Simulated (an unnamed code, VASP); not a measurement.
# Cross-check of CdCl2 between VASP and the unnamed code, part 3 of 3

Wanted: the spread between two codes on one cell, functional and k mesh. The cell is taken from a series of VASP runs on this material, whose earlier steps may have relaxed, scaled or displaced it; both programs get it as it stands.

VASP 6.6.1 and the unnamed code.

So far: Set-up; the unnamed code: zone-centre phonons, PBEsol; VASP: zone-centre phonons, PBEsol.

## 3. VASP: zone-centre phonons, PBEsol (continued)

Level of this step: PBEsol; plane waves and PAW (Cd, Cl) (VASP).

Numbers of over 12 decimals in the logs are rounded to 6 here.

Parts of OUTCAR (step 3):

```text
ion  position               nearest neighbor table
   1  0.000  0.000  0.000-   3 2.63   3 2.63   2 2.63   2 2.63   3 2.63   2 2.63
   2  0.253  0.253  0.253-   1 2.63   1 2.63   1 2.63
   3  0.747  0.747  0.747-   1 2.63   1 2.63   1 2.63

  LATTYP: Found a trigonal (rhomboedric) cell.
 ALAT       =     6.2300267696
 COS(alpha) =     0.8090535200

 Subroutine GETGRP returns: Found 12 space group operations
 (whereof 12 operations were pure point group operations)

The static configuration has the point symmetry D_3d.

 Found    189 irreducible k-points:

   k-points           NKPTS =    189   k-points in BZ     NKDIM =    189   number of bands    NBANDS=     19

   dimension x,y,z NGX =    42 NGY =   42 NGZ =   42
   dimension x,y,z NGXF=    84 NGYF=   84 NGZF=   84

   ENCUT  =  400.0 eV  29.40 Ry    5.42 a.u.  10.16 10.16 10.16*2*pi/ulx,y,z

   NELECT =      26.0000    total number of electrons

 k-points in reciprocal lattice and weights: Automatic mesh
   0.00000000  0.00000000  0.00000000       0.001
   0.08333333  0.00000000  0.00000000       0.003
   0.16666667  0.00000000  0.00000000       0.003
   0.25000000  0.00000000  0.00000000       0.003
   0.33333333  0.00000000  0.00000000       0.003
   0.41666667  0.00000000  0.00000000       0.003
   0.50000000  0.00000000  0.00000000       0.002
   0.08333333  0.08333333  0.00000000       0.003
   0.16666667  0.08333333 -0.00000000       0.007
[...]
-0.41666667  0.50000000  0.41666667       0.003
   0.50000000  0.50000000  0.50000000       0.001

 average (electrostatic) potential at core
       1 -39.5843       2 -94.1248       3 -94.1248

  Total       -0.1802005     -0.1802005      0.1137543      0.0000000      0.0000000     -0.0000000
  in kB       -3.8644833     -3.8644833      2.4395144      0.0000000      0.0000000     -0.0000000
  external PRESSURE =      -1.7631508 kB  Pullay stress =       0.0000000 kB

  energy-cutoff  :      400.00
  volume of cell :       74.71
      direct lattice vectors                 reciprocal lattice vectors
     1.925000042  1.111399293  5.820000000     0.259740254  0.149961106  0.057273769
    -1.925000042  1.111399293  5.820000000    -0.259740254  0.149961106  0.057273769
     0.000000000 -2.222798585  5.820000000     0.000000000 -0.299922211  0.057273769

 POSITION                                       TOTAL-FORCE (eV/Angst)
 -----------------------------------------------------------------------------------
      0.00000      0.00000      0.00000         0.000000     -0.000000     -0.000000
      0.00000      0.00000      4.40903         0.000000      0.000000      0.000532
      0.00000      0.00000     13.05097         0.000000     -0.000000     -0.000532
 -----------------------------------------------------------------------------------
    total drift:                               -0.000000      0.000000      0.000000

 MACROSCOPIC STATIC DIELECTRIC TENSOR (including local field effects in DFT)
 ------------------------------------------------------
           3.721299     0.000000     0.000000
           0.000000     3.721299     0.000000
           0.000000     0.000000     3.045347
 ------------------------------------------------------

 PIEZOELECTRIC TENSOR (including local field effects)  for field in x, y, z        (C/m^2)
          XX          YY          ZZ          XY          YZ          ZX
  --------------------------------------------------------------------------------
  x     0.00000     0.00000     0.00000     0.00000     0.00000     0.00000
  y     0.00000     0.00000     0.00000     0.00000     0.00000     0.00000
  z     0.00000     0.00000     0.00000     0.00000     0.00000     0.00000

 BORN EFFECTIVE CHARGES (including local field effects) (in |e|, cummulative output)
 ---------------------------------------------------------------------------------
 ion    1
    1     2.64099     0.00000     0.00000
    2     0.00000     2.64099     0.00000
    3     0.00000     0.00000     1.52752
 ion    2
    1    -1.32050     0.00000     0.00000
    2     0.00000    -1.32050    -0.00000
    3     0.00000    -0.00000    -0.76376
 ion    3
    1    -1.32050     0.00000     0.00000
    2     0.00000    -1.32050    -0.00000
    3     0.00000    -0.00000    -0.76376

 Eigenvectors and eigenvalues of the dynamical matrix
 ----------------------------------------------------

   1 f  =    6.636869 THz    41.700677 2PiTHz  221.382114 cm-1    27.447872 meV
             X         Y         Z           dx          dy          dz
      0.000000  0.000000  0.000000    -0.000000   -0.000000    0.000000
      0.000000  0.000000  4.409029     0.000000   -0.000000   -0.707107
      0.000000  0.000000 13.050971     0.000000    0.000000    0.707107

   2 f  =    6.061486 THz    38.085440 2PiTHz  202.189410 cm-1    25.068281 meV
             X         Y         Z           dx          dy          dz
      0.000000  0.000000  0.000000    -0.000000    0.000000    0.622388
      0.000000  0.000000  4.409029     0.000000   -0.000000   -0.553459
      0.000000  0.000000 13.050971     0.000000   -0.000000   -0.553459

   3 f  =    4.617246 THz    29.011014 2PiTHz  154.014756 cm-1    19.095388 meV
             X         Y         Z           dx          dy          dz
      0.000000  0.000000  0.000000     0.000000   -0.621553    0.000000
      0.000000  0.000000  4.409029    -0.000000    0.553928   -0.000000
      0.000000  0.000000 13.050971    -0.000000    0.553928   -0.000000

   4 f  =    4.617246 THz    29.011014 2PiTHz  154.014756 cm-1    19.095388 meV
             X         Y         Z           dx          dy          dz
      0.000000  0.000000  0.000000    -0.621553   -0.000000    0.000000
      0.000000  0.000000  4.409029     0.553928    0.000000   -0.000000
      0.000000  0.000000 13.050971     0.553928    0.000000    0.000000

   5 f  =    3.905537 THz    24.539211 2PiTHz  130.274680 cm-1    16.151994 meV
             X         Y         Z           dx          dy          dz
      0.000000  0.000000  0.000000    -0.000000   -0.000000    0.000000
      0.000000  0.000000  4.409029     0.000000   -0.707107    0.000000
      0.000000  0.000000 13.050971    -0.000000    0.707107   -0.000000

   6 f  =    3.905537 THz    24.539211 2PiTHz  130.274680 cm-1    16.151994 meV
             X         Y         Z           dx          dy          dz
      0.000000  0.000000  0.000000     0.000000    0.000000   -0.000000
      0.000000  0.000000  4.409029     0.707107    0.000000    0.000000
      0.000000  0.000000 13.050971    -0.707107   -0.000000   -0.000000

   7 f/i=    0.002209 THz     0.013878 2PiTHz    0.073679 cm-1     0.009135 meV
             X         Y         Z           dx          dy          dz
      0.000000  0.000000  0.000000    -0.779812   -0.074602   -0.000000
      0.000000  0.000000  4.409029    -0.437507   -0.041855   -0.000000
      0.000000  0.000000 13.050971    -0.437507   -0.041855   -0.000000

   8 f/i=    0.002209 THz     0.013878 2PiTHz    0.073679 cm-1     0.009135 meV
             X         Y         Z           dx          dy          dz
      0.000000  0.000000  0.000000    -0.074602    0.779812   -0.000000
      0.000000  0.000000  4.409029    -0.041855    0.437507   -0.000000
      0.000000  0.000000 13.050971    -0.041855    0.437507   -0.000000

   9 f/i=    0.003559 THz     0.022360 2PiTHz    0.118704 cm-1     0.014717 meV
             X         Y         Z           dx          dy          dz
      0.000000  0.000000  0.000000    -0.000000    0.000000    0.782709
      0.000000  0.000000  4.409029    -0.000000    0.000000    0.440095
      0.000000  0.000000 13.050971    -0.000000    0.000000    0.440095

 MACROSCOPIC STATIC DIELECTRIC TENSOR IONIC CONTRIBUTION
 ------------------------------------------------------
           4.456674     0.000000     0.000000
           0.000000     4.456674     0.000000
           0.000000     0.000000     0.864025
 ------------------------------------------------------

 ELASTIC MODULI CONTR FROM IONIC RELAXATION (kBar)
 Direction    XX          YY          ZZ          XY          YZ          ZX
 --------------------------------------------------------------------------------
 XX        -256.1001   -246.0674   -316.8614      0.0000    -26.2752      0.0000
 YY        -246.0674   -256.1001   -316.8614      0.0000     26.2752      0.0000
 ZZ        -316.8614   -316.8614   -399.8712      0.0000     -0.0000      0.0000
 XY           0.0000      0.0000      0.0000     -5.0164     -0.0000    -28.4628
 YZ         -26.2752     26.2752     -0.0000     -0.0000   -137.6262     -0.0000
 ZX           0.0000      0.0000      0.0000    -28.4628     -0.0000   -161.4974
 --------------------------------------------------------------------------------

 PIEZOELECTRIC TENSOR IONIC CONTR  for field in x, y, z        (C/m^2)
          XX          YY          ZZ          XY          YZ          ZX
  --------------------------------------------------------------------------------
  x     0.00000    -0.00000    -0.00000     0.00000     0.00000     0.00000
  y     0.00000     0.00000     0.00000    -0.00000    -0.00000    -0.00000
  z     0.00000    -0.00000     0.00000     0.00000     0.00000     0.00000
```

## 4. Comparison

Known differences besides the potentials themselves: the data sets hold 34 valence electrons in the unnamed code (default PAW (the set named soft_2) files) and 26 in VASP; the cutoff is 420 eV in the unnamed code and 400 eV in VASP; the unnamed code makes its cores anew for this functional, VASP keeps those of its PBE data sets; VASP leaves aspherical gradient terms in its spheres out (LASPH is not set), the unnamed code keeps them. Total energies have different zeros and are not compared.

The two programs side by side:

| quantity | unnamed code | VASP | difference |
| --- | --- | --- | --- |
| ε∞ xx | 3.75 | 3.72 | +0.79 % |
| ε∞ yy | 3.75 | 3.72 | +0.79 % |
| ε∞ zz | 3.05 | 3.05 | +0.18 % |
| Born charge of Cd1 (mean of the diagonal) (e) | 2.27 | 2.27 | 0.00 |
| Born charge of Cl2 (mean of the diagonal) (e) | -1.14 | -1.13 | 0.00 |
| optical mode 1 to 2 (cm⁻¹) | 127.1 | 130.3 | -2.47 % |
| optical mode 3 to 4 (cm⁻¹) | 150.0 | 154.0 | -2.61 % |
| optical mode 5 (cm⁻¹) | 199.5 | 202.2 | -1.31 % |
| optical mode 6 (cm⁻¹) | 219.6 | 221.4 | -0.79 % |

Modes are paired by rising frequency and degeneracy, not by their patterns, so a pair may still set unlike modes beside each other.

## 5. Results

```yaml
r_m_s_difference_of_the_optical_zone_centre_modes_each_program_s_sorted_by_frequency_zone_centre_phonons_pbesol: 3.2 cm⁻¹
difference_in_optical_mode_3_to_4_zone_centre_phonons_pbesol: -2.6 %
```

In words: The r.m.s. difference of the optical zone-centre modes, each program's sorted by frequency is 3.2 cm⁻¹ (zone-centre phonons, PBEsol). Among the rows given in per cent, the largest difference of the zone-centre phonons, PBEsol pair is in optical mode 3 to 4, -2.6 %. How closely two codes agree says nothing of how well the functional describes the real material.

What the underlying runs cost (PBEsol, CdCl2, 3 atoms, k-mesh 12×12×12), on shared hosts:

| program | run | cutoff | hardware | wall time |
| --- | --- | --- | --- | --- |
| VASP | DFPT phonons and dielectric response | 400 eV | 4 MPI ranks of AMD EPYC 9R45 (Zen 5) | not given |
| unnamed code | DFPT phonons | 420 eV | 4 threads of Intel Xeon at 2.60GHz (Ice Lake) | 3.5 min |

[Lines on the potential files, build, host, timing and source positions are cut from VASP's logs without a mark.]

[Logs are printed without paths, hosts, clocks, repeated set-up lines and the standing remarks that a program may print on its own settings, such as how far it seeks lower states.]

[Hosts, paths, dates, database ids (printed as entryN), source tags and the programs' standing remarks are cut or masked in the printed files.]
